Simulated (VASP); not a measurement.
Input of a VASP 6.6.1 run:

Contents of INCAR:

```
SYSTEM = Sn8Au7
PREC = Accurate ; ENCUT = 520
EDIFF = 1E-7 ; ISMEAR = 0
SIGMA = 0.1 ; LREAL = Auto
LASPH = .True. ; NELM = 60
ALGO = Fast ; ISIF = 2
LWAVE = .False. ; LCHARG = .False.
GGA = PE ; NBANDS = 108
```

KPOINTS

```
Automatic mesh
0
Gamma
  2 2 3
  0 0 0
```

The input POSCAR:

```
Sn8Au7
1.0
    4.2908423200      7.4319569100      0.0000000000
   -4.2908423200      7.4319569100      0.0000000000
    0.0000000000      0.0000000000      5.4824140000
Au Sn
7 8
Direct
   -0.0009618195      0.5007296526     -0.3462082579
    0.0116459648      0.9944870215      0.0051088809
    0.0102580665      0.9951947490      0.4954607587
    0.4926434209      0.5133381921      0.0051037736
    0.4934221886      0.5119490871      0.4954541923
    0.4927866984      0.9944089533      0.0051004904
    0.4935299243      0.9950514997      0.4954509090
    0.1408720925      0.2171881105      0.2460016701
    0.3484088809      0.3260058204      0.7589297342
    0.1407666572      0.6425667327      0.2460056829
    0.3323829057      0.8340746108      0.7424504972
    0.6657144096      0.1674047910      0.2561141862
    0.8243085377      0.3261054250      0.7590357095
    0.7155006926      0.6424569924      0.2459910908
    0.8244221951      0.8500912810      0.7590039716
```

Potentials or basis: VASP PAW PBE potentials, release 64 (Au, Sn_d).

Run with:

```console
$ cat potpaw_PBE.64/Au/POTCAR potpaw_PBE.64/Sn_d/POTCAR > POTCAR
$ mpirun -np 1 vasp_std > vasp.out
```

Question: What does it give for the largest force?

Answer: 0.899 eV/Å.

Question: What does it give for the pressure?

Answer: 4.3 GPa.

Question: Predict the band gap on the k mesh.

Answer: None (metal or under the smearing width).

Stress tensor (GPa, compression positive):
```
 4.51  0.00 -0.01
 0.00  4.51  0.00
-0.01  0.00  3.93
```

Caveat: the k mesh is coarse (spacing up to 0.42 Å⁻¹), so the values aren't converged. The run has no spin-orbit coupling, so splittings on Au are missing.

Cost: the PBE single point behind this (15 atoms in its input) took 7.1 min (wall time) on one MPI rank of Intel Xeon Platinum 8488C (Sapphire Rapids). The host was shared with other jobs.
